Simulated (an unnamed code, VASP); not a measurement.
# Cross-check of BaTiO3 between VASP and the unnamed code, part 2 of 2

Aim: how closely do two programs agree when they are given the same cell, functional and k mesh? The cell is taken from a series of runs on this material, whose earlier steps may have relaxed, scaled, displaced or heated it; both programs get it as it stands.

VASP 6.6.1 and the unnamed code.

So far: The structure; the unnamed code: single point, HF with an exact-exchange share of 1.

## 3. VASP: single point, HF with an exact-exchange share of 1

Level of this step: HF, no spin polarisation; plane waves and PAW (Ba_sv, Ti_sv, O) (VASP).

The same cell, functional and mesh now go to VASP, with its own data sets.

Lines of VASP's logs that name or quote its potential files are left out.

The run reads the wave functions of an earlier VASP run, which isn't shown here.

INCAR

```
SYSTEM = BaTiO3
PREC = Accurate
ENCUT = 520
EDIFF = 1E-06
NELM = 100
ISMEAR = 0
SIGMA = 0.01
LREAL = .FALSE.
ALGO = Normal
LHFCALC = .TRUE.
AEXX = 1
GGA = PE
ALDAC = 0
AGGAC = 0
LASPH = .TRUE.
NBANDS = 26
PRECFOCK = Fast
LORBIT = 11
LWAVE = .FALSE.
LCHARG = .FALSE.
KPAR = 8
ISIF = 2
```

POSCAR

```
BaTiO3
1.0
    4.0060000000      0.0000000000      0.0000000000
    0.0000000000      4.0060000000      0.0000000000
    0.0000000000      0.0000000000      4.0060000000
Ba Ti O
1 1 3
Direct
    0.5000000000      0.5000000000      0.5000000000
    0.0000000000      0.0000000000      0.0000000000
    0.5000000000      0.0000000000      0.0000000000
    0.0000000000      0.5000000000      0.0000000000
    0.0000000000      0.0000000000      0.5000000000
```

KPOINTS

```
Automatic mesh
0
Gamma
4 4 4
0 0 0
```

Potentials, in the order of the species: Ba_sv, Ti_sv and O (PBE family, release 64).

Launch:

```
mpirun -np 8 vasp_std
```

Numbers of over 12 decimals in the logs are rounded to 6 here.

Output:

```text
[banner, memory and clock lines left out]
running    8 mpi-ranks, on    1 nodes
 distrk:  each k-point on    1 cores,    8 groups
 distr:  one band on    1 cores,    1 groups

 POSCAR found type information on POSCAR BaTiO
 POSCAR found :  3 types and       5 ions
|                                                                             |
|           W    W    AA    RRRRR   N    N  II  N    N   GGGG   !!!           |
|           W    W   A  A   R    R  NN   N  II  NN   N  G    G  !!!           |
|           W    W  A    A  R    R  N N  N  II  N N  N  G       !!!           |
|           W WW W  AAAAAA  RRRRR   N  N N  II  N  N N  G  GGG   !            |
|           WW  WW  A    A  R   R   N   NN  II  N   NN  G    G                |
|           W    W  A    A  R    R  N    N  II  N    N   GGGG   !!!           |
|                                                                             |
|     For optimal performance we recommend to set                             |
|       NCORE = 2 up to number-of-cores-per-socket                            |
|     NCORE specifies how many cores store one orbital (NPAR=cpu/NCORE).      |
|     This setting can greatly improve the performance of VASP for DFT.       |
|     The default, NCORE=1 might be grossly inefficient on modern             |
|     multi-core architectures or massively parallel machines. Do your        |
|     Unfortunately you need to use the default for GW and RPA                |
|     calculations (for HF NCORE is supported but not extensively tested      |
|     yet).                                                                   |
|                                                                             |

 LDA part: xc-table for (Slater+PW92), standard interpolation
 found WAVECAR, reading the header
 POSCAR, INCAR and KPOINTS ok, starting setup
 FFT: planning ... GRIDC
 FFT: planning ... GRID_SOFT
 FFT: planning ... GRID
 reading WAVECAR
 the WAVECAR file was read successfully
 initial charge from wavefunction
 entering main loop
       N       E                     dE             d eps       ncg     rms          rms(c)
DAV:   1    -0.811745355593E+02   -0.81175E+02   -0.18245E+01   632   0.496E+01    0.704E+00
DAV:   2    -0.819765861871E+02   -0.80205E+00   -0.32468E+00   602   0.208E+01    0.547E+00
DAV:   3    -0.813385376599E+02    0.63805E+00   -0.96785E-01   586   0.136E+01    0.270E+00
DAV:   4    -0.812486092674E+02    0.89928E-01   -0.69235E-01   610   0.879E+00    0.167E+00
DAV:   5    -0.813181283651E+02   -0.69519E-01   -0.26483E-01   628   0.395E+00    0.150E+00
DAV:   6    -0.813160729180E+02    0.20554E-02   -0.51239E-02   570   0.191E+00    0.105E+00
DAV:   7    -0.813029103612E+02    0.13163E-01   -0.36792E-02   540   0.200E+00    0.530E-01
DAV:   8    -0.813054832846E+02   -0.25729E-02   -0.28104E-02   538   0.146E+00    0.299E-01
DAV:   9    -0.813077449119E+02   -0.22616E-02   -0.75657E-03   594   0.580E-01    0.230E-01
DAV:  10    -0.813067196595E+02    0.10253E-02   -0.82157E-04   632   0.266E-01    0.126E-01
DAV:  11    -0.813063366151E+02    0.38304E-03   -0.16765E-03   530   0.338E-01    0.393E-02
DAV:  12    -0.813065935532E+02   -0.25694E-03   -0.11428E-03   532   0.215E-01    0.510E-02
DAV:  13    -0.813066364902E+02   -0.42937E-04   -0.19519E-04   538   0.851E-02    0.469E-02
DAV:  14    -0.813065740477E+02    0.62442E-04   -0.45671E-05   654   0.748E-02    0.233E-02
DAV:  15    -0.813065709499E+02    0.30979E-05   -0.87858E-05   550   0.715E-02    0.107E-02
DAV:  16    -0.813065826514E+02   -0.11702E-04   -0.38725E-05   530   0.415E-02    0.114E-02
DAV:  17    -0.813065809088E+02    0.17426E-05   -0.32672E-06   518   0.194E-02    0.806E-03
DAV:  18    -0.813065790632E+02    0.18456E-05   -0.35420E-06   450   0.206E-02    0.313E-03
DAV:  19    -0.813065802467E+02   -0.11835E-05   -0.45871E-06   538   0.154E-02    0.278E-03
DAV:  20    -0.813065807869E+02   -0.54025E-06   -0.11282E-06   312   0.714E-03
   1 F= -.81306581E+02 E0= -.81306581E+02  d E =-.931233E-59
```

OUTCAR, selected parts (step 3):

```text
ion  position               nearest neighbor table
   1  0.500  0.500  0.500-   3 2.83   4 2.83   5 2.83   3 2.83   4 2.83   3 2.83   5 2.83   3 2.83
                             4 2.83   5 2.83   4 2.83   5 2.83   2 3.47   2 3.47   2 3.47   2 3.47
   2  0.000  0.000  0.000-   3 2.00   4 2.00   5 2.00   5 2.00   4 2.00   3 2.00   1 3.47   1 3.47
                             1 3.47   1 3.47   1 3.47   1 3.47   1 3.47   1 3.47
   3  0.500  0.000  0.000-   2 2.00   2 2.00   1 2.83   1 2.83   1 2.83   1 2.83
   4  0.000  0.500  0.000-   2 2.00   2 2.00   1 2.83   1 2.83   1 2.83   1 2.83
   5  0.000  0.000  0.500-   2 2.00   2 2.00   1 2.83   1 2.83   1 2.83   1 2.83

  LATTYP: Found a simple cubic cell.
 ALAT       =     4.0060000000

 Subroutine GETGRP returns: Found 48 space group operations
 (whereof 48 operations were pure point group operations)

The static configuration has the point symmetry O_h .

 Found     10 irreducible k-points:

   k-points           NKPTS =     10   k-points in BZ     NKDIM =     64   number of bands    NBANDS=     26

   dimension x,y,z NGX =    30 NGY =   30 NGZ =   30
   dimension x,y,z NGXF=    60 NGYF=   60 NGZF=   60

   ENCUT  =  520.0 eV  38.22 Ry    6.18 a.u.   7.45  7.45  7.45*2*pi/ulx,y,z

   NELECT =      40.0000    total number of electrons

 k-points in reciprocal lattice and weights: Automatic mesh
   0.00000000  0.00000000  0.00000000       0.016
   0.25000000  0.00000000  0.00000000       0.094
   0.50000000  0.00000000  0.00000000       0.047
   0.25000000  0.25000000  0.00000000       0.188
   0.50000000  0.25000000  0.00000000       0.188
   0.50000000  0.50000000  0.00000000       0.047
   0.25000000  0.25000000  0.25000000       0.125
   0.50000000  0.25000000  0.25000000       0.188
   0.50000000  0.50000000  0.25000000       0.094
   0.50000000  0.50000000  0.50000000       0.016

  exchange ACFDT corr.  =         0.00000000  see jH, gK, PRB 81, 115126

 average (electrostatic) potential at core
       1 -15.5898       2 -55.1042       3 -41.3627       4 -41.3627       5 -41.3627

 E-fermi :  -0.8274

 k-point     1 :       0.0000    0.0000    0.0000
  band No.  band energies     occupation
    ...
     16      -2.3786      2.00000
     17      -2.3786      2.00000
     18      -0.9404      2.00000
     19      -0.9404      2.00000
     20      -0.9404      2.00000
     21      11.0191      0.00000
     22      11.0191      0.00000
     23      11.0191      0.00000
     24      13.0387      0.00000
     25      13.0387      0.00000
    ...

 k-point     2 :       0.2500    0.0000    0.0000
  band No.  band energies     occupation
    ...
     16      -2.7732      2.00000
     17      -2.7717      2.00000
     18      -2.3369      2.00000
     19      -1.3516      2.00000
     20      -1.3516      2.00000
     21      11.1480      0.00000
     22      12.1673      0.00000
     23      12.1673      0.00000
     24      13.0532      0.00000
     25      14.5560      0.00000
    ...

 k-point     3 :       0.5000    0.0000    0.0000
  band No.  band energies     occupation
    ...
     16      -3.1344      2.00000
     17      -2.9342      2.00000
     18      -2.9342      2.00000
     19      -1.7574      2.00000
     20      -1.7574      2.00000
     21      11.2863      0.00000
     22      13.0628      0.00000
     23      13.3198      0.00000
     24      13.3198      0.00000
     25      15.6468      0.00000
    ...

  Total        0.2719030      0.2719030      0.2719030     -0.0000000     -0.0000000      0.0000000
  in kB        6.7762867      6.7762867      6.7762867     -0.0000000     -0.0000000      0.0000000
  external PRESSURE =       6.7762867 kB  Pullay stress =       0.0000000 kB

  energy-cutoff  :      520.00
  volume of cell :       64.29
      direct lattice vectors                 reciprocal lattice vectors
     4.006000000  0.000000000  0.000000000     0.249625562  0.000000000  0.000000000
     0.000000000  4.006000000  0.000000000     0.000000000  0.249625562  0.000000000
     0.000000000  0.000000000  4.006000000     0.000000000  0.000000000  0.249625562

 POSITION                                       TOTAL-FORCE (eV/Angst)
 -----------------------------------------------------------------------------------
      2.00300      2.00300      2.00300         0.000000      0.000000      0.000000
      0.00000      0.00000      0.00000         0.000000      0.000000      0.000000
      2.00300      0.00000      0.00000         0.000000      0.000000      0.000000
      0.00000      2.00300      0.00000         0.000000      0.000000      0.000000
      0.00000      0.00000      2.00300         0.000000      0.000000      0.000000
 -----------------------------------------------------------------------------------
    total drift:                                0.000000     -0.000001     -0.000001

  FREE ENERGIE OF THE ION-ELECTRON SYSTEM (eV)
  ---------------------------------------------------
  free  energy   TOTEN  =       -81.3065807869 eV

  energy  without entropy=      -81.3065807869  energy(sigma->0) =      -81.30658079

 total charge
# of ion       s       p       d       tot
------------------------------------------
    1        2.006   5.677   0.211   7.894
    2        2.215   6.314   1.143   9.672
    3        1.573   3.630   0.000   5.203
    4        1.573   3.630   0.000   5.203
    5        1.573   3.630   0.000   5.203
--------------------------------------------------
tot          8.940  22.883   1.353  33.176

[... 3 further parts left out ...]
```

This run has no spin polarisation, so a moment on Ti, if there is one, isn't seen. The gap is read on the k-mesh alone, so it is an upper bound where the band edges lie off the mesh. Harder data sets than Ba_sv exist (the GW ones), and pressures, volumes and forces can shift noticeably with them.

## 4. Side by side

Known differences besides the potentials themselves: exact exchange at q = 0 is treated differently, which shows on coarse meshes; VASP keeps PBE cores, the unnamed code makes them for the functional; fixed occupations in the unnamed code, narrow Gaussian smearing in VASP; the cutoff is 420 eV in the unnamed code and 520 eV in VASP; VASP takes a coarser grid for exact exchange (PRECFOCK = Fast). Total energies have different zeros and are not compared.

The two programs side by side:

| quantity | unnamed code | VASP | difference |
| --- | --- | --- | --- |
| gap on the k mesh (eV) | 11.942 | 11.960 | -0.017 |

A gap on the mesh is an upper bound, since the band edges may lie between its points.

## 5. Outcome

* difference in gap on the k mesh (single point, HF with an exact-exchange share of 1): -0.017 eV

The difference in gap on the k mesh is -0.017 eV (single point, HF with an exact-exchange share of 1), within the 0.08 eV picked in this series as the mark of a large difference. How closely two codes agree says nothing of how well the functional describes the real material.

[Lines on the potential files, build, host, timing and source positions are cut from VASP's logs without a mark.]

[Logs are printed without paths, hosts, clocks, repeated set-up lines and the standing remarks that a program may print on its own settings, such as how far it seeks lower states.]

[Hosts, paths, dates, database ids (printed as entryN), source tags and the programs' standing remarks are cut or masked in the printed files.]

[VASP runs that did not converge can be left out without a line of their own.]
